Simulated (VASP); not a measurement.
# Ca3GeN (P4/mmm) in VASP: notebook

The runs below take Ca3GeN through single point, with PBEsol.

Program: VASP 6.6.1. These are calculated values, not measurements. Logs are shortened: lines on timing, memory, paths and dates and some standing lists are left out, and cuts for length are marked.

### Step 1. The cell of the first run

It takes space group P4/mmm (No. 123, tetragonal). The conventional cell has a = 4.948 Å, b = 4.948 Å, c = 4.567 Å, α = 90.00°, β = 90.00°, γ = 90.00°. Ca (site symmetry mmm) has 2 N at 2.47 Å and 8 Ca at 3.37 to 3.50 Å and 4 Ge at 3.37 Å within 3.5 Å. Ca (site symmetry 4/mmm) has 2 N at 2.28 Å within 3.0 Å. Within 4.6 Å of Ge (site symmetry 4/mmm) lie 12 Ca at 3.37 to 3.50 Å and 8 N at 4.18 Å and 2 Ge at 4.57 Å. Within 3.0 Å of N (site symmetry 4/mmm) lie 6 Ca at 2.28 to 2.47 Å.

### Step 2. Single point, PBEsol (strain +0.040 along x and y, -0.040 along z)

INCAR reads:

```
PREC     = Accurate       # precision mode
ENCUT    = 520            # plane-wave cutoff, eV
EDIFF    = 1E-7           # SCF threshold, eV
ISMEAR   = 0              # smearing method
SIGMA    = 0.15           # smearing width, eV
LREAL    = F              # projectors in reciprocal space
LASPH    = T              # aspherical terms in the spheres
NELM     = 100            # most SCF steps
ALGO     = Normal         # electronic algorithm
ISIF     = 2              # what is computed and relaxed
LWAVE    = F              # write WAVECAR
LCHARG   = F              # write CHGCAR
GGA      = PS             # functional
NBANDS   = 32             # bands
```

KPOINTS reads:

```
regular mesh
0
Gamma
  10 10 10
```

POSCAR reads:

```
Ca3GeN
1.0
    4.9475920000      0.0000000000      0.0000000000
    0.0000000000      4.9475920000      0.0000000000
    0.0000000000      0.0000000000      4.5670080000
Ca Ge N
3 1 1
Direct
    0.0000000000      0.5000000000      0.5000000000
    0.5000000000      0.0000000000      0.5000000000
    0.5000000000      0.5000000000      0.0000000000
    0.0000000000      0.0000000000      0.0000000000
    0.5000000000      0.5000000000      0.5000000000
```

Potentials or basis: VASP PAW PBE potentials, release 64 (Ca_sv, Ge_d, N).

The run is started by

```
cat potpaw_PBE.64/Ca_sv/POTCAR potpaw_PBE.64/Ge_d/POTCAR potpaw_PBE.64/N/POTCAR > POTCAR
mpirun -np 1 vasp_std > vasp.out
```

OUTCAR:

```text
PREC = Accurate
   ENCUT = 520
   EDIFF = 1E-7
   ISMEAR = 0
   LREAL = F
   LASPH = T
   NELM = 100
   ISIF = 2
   GGA = PS

 ion  position               nearest neighbor table
   1  0.000  0.500  0.500-   5 2.47   5 2.47
   2  0.500  0.000  0.500-   5 2.47   5 2.47
   3  0.500  0.500  0.000-   5 2.28   5 2.28
   4  0.000  0.000  0.000-
   5  0.500  0.500  0.500-   3 2.28   3 2.28   1 2.47   2 2.47   2 2.47   1 2.47

  LATTYP: Found a simple tetragonal cell.
 ALAT       =     4.9475920000
 C/A-ratio  =     0.9230769231

  Lattice vectors:

 A1 = (   4.9475920000,   0.0000000000,   0.0000000000)
 A2 = (   0.0000000000,   4.9475920000,   0.0000000000)
 A3 = (   0.0000000000,   0.0000000000,   4.5670080000)

Analysis of symmetry for initial positions (statically):
=====================================================================
 Subroutine PRICEL returns:
 Original cell was already a primitive cell.

 Routine SETGRP: Setting up the symmetry group for a
 simple tetragonal supercell.

 Subroutine GETGRP returns: Found 16 space group operations
 (whereof 16 operations were pure point group operations)
 out of a pool of 16 trial point group operations.

The static configuration has the point symmetry D_4h.

Analysis of symmetry for dynamics (positions and initial velocities):
=====================================================================
 Subroutine PRICEL returns:
 Original cell was already a primitive cell.

 Routine SETGRP: Setting up the symmetry group for a
 simple tetragonal supercell.

 Subroutine GETGRP returns: Found 16 space group operations
 (whereof 16 operations were pure point group operations)
 out of a pool of 16 trial point group operations.

The dynamic configuration has the point symmetry D_4h.

 Subroutine INISYM returns: Found 16 space group operations
 (whereof 16 operations are pure point group operations),
 and found     1 'primitive' translations

----------------------------------------------------------------------------------------

                                     Primitive cell

  volume of cell :     111.7943

  direct lattice vectors                    reciprocal lattice vectors
     4.947592000  0.000000000  0.000000000     0.202118526  0.000000000  0.000000000
     0.000000000  4.947592000  0.000000000     0.000000000  0.202118526  0.000000000
     0.000000000  0.000000000  4.567008000     0.000000000  0.000000000  0.218961736

  length of vectors
     4.947592000  4.947592000  4.567008000     0.202118526  0.202118526  0.218961736

  position of ions in fractional coordinates (direct lattice)
     0.000000000  0.500000000  0.500000000
     0.500000000  0.000000000  0.500000000
     0.500000000  0.500000000  0.000000000
     0.000000000  0.000000000  0.000000000
     0.500000000  0.500000000  0.500000000

  ion indices of the primitive-cell ions
   primitive index   ion index
                 1           1
                 2           2
                 3           3
                 4           4
                 5           5

----------------------------------------------------------------------------------------

 KPOINTS: regular mesh

Automatic generation of k-mesh.
 Grid dimensions read from file:
 generate k-points for:   10   10   10

 Generating k-lattice:

  Cartesian coordinates                     Fractional coordinates (reciprocal lattice)
     0.020211853  0.000000000  0.000000000     0.100000000  0.000000000  0.000000000
     0.000000000  0.020211853  0.000000000     0.000000000  0.100000000  0.000000000
     0.000000000  0.000000000  0.021896174     0.000000000  0.000000000  0.100000000

  Length of vectors
     0.020211853  0.020211853  0.021896174

  Shift w.r.t. Gamma in fractional coordinates (k-lattice)
     0.000000000  0.000000000  0.000000000

 Subroutine IBZKPT returns following result:
 ===========================================

 Found    126 irreducible k-points:

 Following reciprocal coordinates:
            Coordinates               Weight
  0.000000  0.000000  0.000000      1.000000
  0.100000  0.000000  0.000000      4.000000
  0.200000  0.000000  0.000000      4.000000
  0.300000  0.000000  0.000000      4.000000
  0.400000  0.000000  0.000000      4.000000
  0.500000  0.000000  0.000000      2.000000
[... 16 lines left out ...]
  0.100000  0.000000  0.100000      8.000000
  0.200000  0.000000  0.100000      8.000000
 [... further k-points ...]
   k-points           NKPTS =    126   k-points in BZ     NKDIM =    126   number of bands    NBANDS=     32
   number of dos      NEDOS =    301   number of ions     NIONS =      5
   total plane-waves  NPLWV =  57600
   dimension x,y,z NGX =    40 NGY =   40 NGZ =   36
   dimension x,y,z NGXF=    80 NGYF=   80 NGZF=   72
   ions per type =               3   1   1
   NGX,Y,Z   is equivalent  to a cutoff of  13.44, 13.44, 13.10 a.u.
   NGXF,Y,Z  is equivalent  to a cutoff of  26.88, 26.88, 26.21 a.u.
 SYSTEM =  unknown system
   PREC   = accura    normal or accurate (medium, high low for compatibility)
   ISTART =      0    job   : 0-new  1-cont  2-samecut
   ICHARG =      2    charge: 1-file 2-atom 10-const
   ISPIN  =      1    spin polarized calculation?
   LNONCOLLINEAR =      F non collinear calculations
   LSORBIT =      F    spin-orbit coupling
   LASPH  =      T    aspherical Exc in radial PAW
   ENCUT  =  520.0 eV  38.22 Ry    6.18 a.u.   9.20  9.20  8.49*2*pi/ulx,y,z
   NELM   =    100;   NELMIN=  2; NELMDL= -5     # of ELM steps
   EDIFF  = 0.1E-06   stopping-criterion for ELM
   LREAL  =      F    real-space projection
   EDIFFG = 0.1E-05   stopping-criterion for IOM
   NSW    =      0    number of steps for IOM
   IBRION =     -1    ionic relax: 0-MD 1-quasi-New 2-CG
   NFREE  =      0    steps in history (QN), initial steepest desc. (CG)
   ISIF   =      2    stress and relaxation
   ISYM   =      2    0-nonsym 1-usesym 2-fastsym
   POTIM  = 0.5000    time-step for ionic-motion
   TEBEG  =    0.0;   TEEND  =   0.0 temperature during run
   PSTRESS=    0.0 pullay stress
   NELECT =      49.0000    total number of electrons
   NUPDOWN=      -1.0000    fix difference up-down
   EMIN   =  10.00;   EMAX   =-10.00  energy-range for DOS
   EFERMI =   0.00;   METHOD = LEGACY
   ISMEAR =     0;   SIGMA  =   0.15  broadening in eV -4-tet -1-fermi 0-gaus
   EFERMI_NEDOS =   21; number of points for ismear=-14 and -15
   IALGO  =     38    algorithm
   IMIX   =      4    mixing-type and parameters
     AMIX     =   0.40;   BMIX     =  1.00
     AMIX_MAG =   1.60;   BMIX_MAG =  1.00
  volume/ion in A,a.u.               =      22.36       150.88
  Fermi-wavevector in a.u.,A,eV,Ry     =   1.243561  2.349989 21.040640  1.546443
  Thomas-Fermi vector in A             =   2.377866
   LORBIT       =      0    0 simple, 1 ext, 2 COOP (PROOUT), +10 PAW based schemes
   GGA     = PS    functional components
   LHFCALC =     F    Hartree Fock is set to
   AEXX    =    0.0000 exact exchange contribution
   IVDW    =     0    specifies the selected vdW correction
   LEPSILON=     F    determine dielectric tensor
   LRPA    =     F    only Hartree local field effects (RPA)
 non-spin polarized calculation
 Gauss-broadening in eV      SIGMA  =   0.15
  energy-cutoff  :      520.00
  volume of cell :      111.79
 maximum number of plane-waves:      3037
 NGX is ok and might be reduce to    40
   NGX = 19   NGY = 19   NGZ = 17

 number of electron      49.0000001 magnetization

 Free energy of the ion-electron system (eV)
  ---------------------------------------------------
  ext. energy  EPLUGINS =         0.00000000
  ---------------------------------------------------
  free energy    TOTEN  =       -23.81159155 eV

  energy without entropy =      -23.77933870  energy(sigma->0) =      -23.79546512

 E-fermi :   2.9399     XC(G=0):  -9.6471

 val. band max:        2.9392999439   @ k =   0.2000   0.0000   0.3000
 cond. band min:       2.9447267392   @ k =   0.2000   0.0000   0.2000
 fundamental gap:      0.0054267953
 Fermi energy:         2.9399485921

 k-point     1 :       0.0000    0.0000    0.0000
  band No.  band energies     occupation
      1     -36.8332      2.00000
      2     -36.7857      2.00000
      3     -36.2818      2.00000
      4     -20.2653      2.00000
      5     -20.2555      2.00000
      6     -20.2555      2.00000
[... 24 lines left out ...]
     31       5.2685      0.00000
     32       7.7550      0.00000

 k-point     2 :       0.1000    0.0000    0.0000
  band No.  band energies     occupation
      1     -36.8319      2.00000
      2     -36.7867      2.00000
      3     -36.2820      2.00000
      4     -20.2654      2.00000
      5     -20.2556      2.00000
      6     -20.2555      2.00000
[... 24 lines left out ...]
     31       5.6235      0.00000
     32       7.6866      0.00000

 k-point     3 :       0.2000    0.0000    0.0000
  band No.  band energies     occupation
      1     -36.8282      2.00000
      2     -36.7898      2.00000
      3     -36.2825      2.00000
      4     -20.2654      2.00000
      5     -20.2559      2.00000
      6     -20.2555      2.00000
[... 24 lines left out ...]
     31       6.3372      0.00000
     32       7.5019      0.00000

 k-point     4 :       0.3000    0.0000    0.0000
  band No.  band energies     occupation
      1     -36.8226      2.00000
      2     -36.7946      2.00000
      3     -36.2831      2.00000
      4     -20.2655      2.00000
      5     -20.2563      2.00000
      6     -20.2555      2.00000
[... 24 lines left out ...]
     31       6.8115      0.00000
     32       7.2561      0.00000

 k-point     5 :       0.4000    0.0000    0.0000
  band No.  band energies     occupation
      1     -36.8158      2.00000
      2     -36.8009      2.00000
      3     -36.2836      2.00000
      4     -20.2656      2.00000
      5     -20.2566      2.00000
      6     -20.2555      2.00000
[... 584 lines left out ...]
     31       7.3458      0.00000
     32       7.7084      0.00000

 k-point    22 :       0.0000    0.0000    0.1000
  band No.  band energies     occupation
      1     -36.8327      2.00000
      2     -36.7856      2.00000
      3     -36.2821      2.00000
      4     -20.2652      2.00000
      5     -20.2557      2.00000
      6     -20.2557      2.00000
[... 24 lines left out ...]
     31       5.9199      0.00000
     32       7.8055      0.00000

 k-point    23 :       0.1000    0.0000    0.1000
  band No.  band energies     occupation
      1     -36.8315      2.00000
      2     -36.7867      2.00000
      3     -36.2823      2.00000
      4     -20.2652      2.00000
      5     -20.2558      2.00000
      6     -20.2557      2.00000
[... 24 lines left out ...]
     31       6.2155      0.00000
     32       7.7230      0.00000

 k-point    24 :       0.2000    0.0000    0.1000
  band No.  band energies     occupation
      1     -36.8279      2.00000
      2     -36.7897      2.00000
      3     -36.2827      2.00000
      4     -20.2653      2.00000
      5     -20.2560      2.00000
      6     -20.2557      2.00000
[... 24 lines left out ...]
     31       6.7434      0.00000
     32       7.5345      0.00000

 [... further k-points ...]

------------------------ aborting loop because EDIFF is reached ----------------------------------------

  FORCE on cell =-STRESS in cart. coord.  units (eV):
  Direction    XX          YY          ZZ          XY          YZ          ZX
  --------------------------------------------------------------------------------------
  -------------------------------------------------------------------------------------
  Total       -2.4116839     -2.4116839      1.7125572      0.0000000     -0.0000000      0.0000000
  in kB      -34.5629999    -34.5629999     24.5434796      0.0000000     -0.0000000      0.0000000
  external PRESSURE =     -14.8608401 kB  Pullay stress =       0.0000000 kB

 VOLUME and BASIS-vectors are now :
 -----------------------------------------------------------------------------
  energy-cutoff  :      520.00
  volume of cell :      111.79
      direct lattice vectors                 reciprocal lattice vectors
     4.947592000  0.000000000  0.000000000     0.202118526  0.000000000  0.000000000
     0.000000000  4.947592000  0.000000000     0.000000000  0.202118526  0.000000000
     0.000000000  0.000000000  4.567008000     0.000000000  0.000000000  0.218961736

 POSITION                                       TOTAL-FORCE (eV/Angst)
 -----------------------------------------------------------------------------------
      0.00000      2.47380      2.28350         0.000000      0.000000      0.000000
      2.47380      0.00000      2.28350         0.000000      0.000000      0.000000
      2.47380      2.47380      0.00000         0.000000      0.000000      0.000000
      0.00000      0.00000      0.00000         0.000000      0.000000      0.000000
      2.47380      2.47380      2.28350         0.000000      0.000000      0.000000
 -----------------------------------------------------------------------------------
    total drift:                               -0.000000      0.000000     -0.000000

  FREE ENERGIE OF THE ION-ELECTRON SYSTEM (eV)
  ---------------------------------------------------
  free  energy   TOTEN  =       -23.8115915513 eV

  energy  without entropy=      -23.7793386953  energy(sigma->0) =      -23.79546512
```

It took 3.7 min on 1 thread of Intel Xeon 6975P-C (Granite Rapids), shared host; peak memory 0.53 GiB.

What came out:

```
Free energy            : -23.8116 eV
Pressure               : -1.5 GPa
Band gap on the k mesh : zero (an odd number of electrons rules out a gap without spin polarisation)
```

Caveat: the cell differs from its parent crystal (strain +0.040 along x and y, -0.040 along z); the stress differs along the axes, from -3 to 2 GPa; the PAW data sets were made with another functional, which shifts forces and pressure a little.

### Step 3. Single point, PBEsol (strain -0.080 along x and y, +0.000 along z)

INCAR reads:

```
ALGO     = Normal         # electronic algorithm
EDIFF    = 1E-6           # SCF threshold, eV
ENCUT    = 520            # plane-wave cutoff, eV
GGA      = PS             # functional
ISIF     = 2              # what is computed and relaxed
ISMEAR   = 0              # smearing method
LASPH    = T              # aspherical terms in the spheres
LCHARG   = F              # write CHGCAR
LREAL    = F              # projectors in reciprocal space
LWAVE    = F              # write WAVECAR
NBANDS   = 32             # bands
NELM     = 80             # most SCF steps
PREC     = Accurate       # precision mode
SIGMA    = 0.15           # smearing width, eV
```

KPOINTS reads:

```
k-points
0
Gamma
  10 10 10
```

POSCAR, as its differences from that of step 2:

```diff
@@ -2,5 +2,5 @@
 1.0
-    4.9475920000      0.0000000000      0.0000000000
-    0.0000000000      4.9475920000      0.0000000000
-    0.0000000000      0.0000000000      4.5670080000
+    4.3767160000      0.0000000000      0.0000000000
+    0.0000000000      4.3767160000      0.0000000000
+    0.0000000000      0.0000000000      4.7573000000
 Ca Ge N
```

Potentials or basis: VASP PAW PBE potentials, release 64 (Ca_sv, Ge_d, N).

The run is started by

```
cat potpaw_PBE.64/Ca_sv/POTCAR potpaw_PBE.64/Ge_d/POTCAR potpaw_PBE.64/N/POTCAR > POTCAR
mpirun -np 1 vasp_std > vasp.out
```

Wall time 4.5 min (1 thread of Intel Xeon Platinum 8124M at 3.00GHz (Skylake/Cascade Lake), shared host); peak memory 0.46 GiB.

Results (log left out):

```yaml
Free_energy: -23.0875 eV
Pressure: 15.1 GPa
Band_gap_on_the_k_mesh: zero (an odd number of electrons rules out a gap without spin polarisation)
```

Stress tensor (GPa, compression positive):
```
19.16  0.00  0.00
 0.00 19.16  0.00
 0.00  0.00  7.09
```

Levels at points of the mesh, in eV from the Fermi level:
```
           k point  band 21  band 22  band 23  band 24  band 25  band 26  band 27  band 28  band 29  band 30
(0.00, 0.00, 0.00)    -0.09    -0.09     0.96     1.10     1.20     1.53     1.53     2.05     2.05     2.28
(0.50, 0.00, 0.00)    -1.93    -1.04    -0.35    -0.34     0.12     2.45     2.78     4.03     4.43     4.48
(0.50, 0.50, 0.00)    -2.73    -1.46    -0.98    -0.98    -0.51     3.50     3.50     4.05     4.31     4.31
(0.00, 0.00, 0.50)    -1.81    -0.16    -0.16     0.23     0.23     2.27     2.74     3.55     4.39     4.52
(0.50, 0.00, 0.50)    -2.64    -1.00    -0.91    -0.61    -0.15     3.58     3.68     4.04     4.06     4.48
(0.50, 0.50, 0.50)    -2.70    -2.70    -0.64    -0.64    -0.40     2.76     2.76     3.68     4.43     4.43
```

Caveat: the cell differs from its parent crystal (strain -0.080 along x and y, +0.000 along z); the stress differs along the axes, from 7 to 19 GPa; the PAW data sets were made with another functional, which shifts forces and pressure a little.
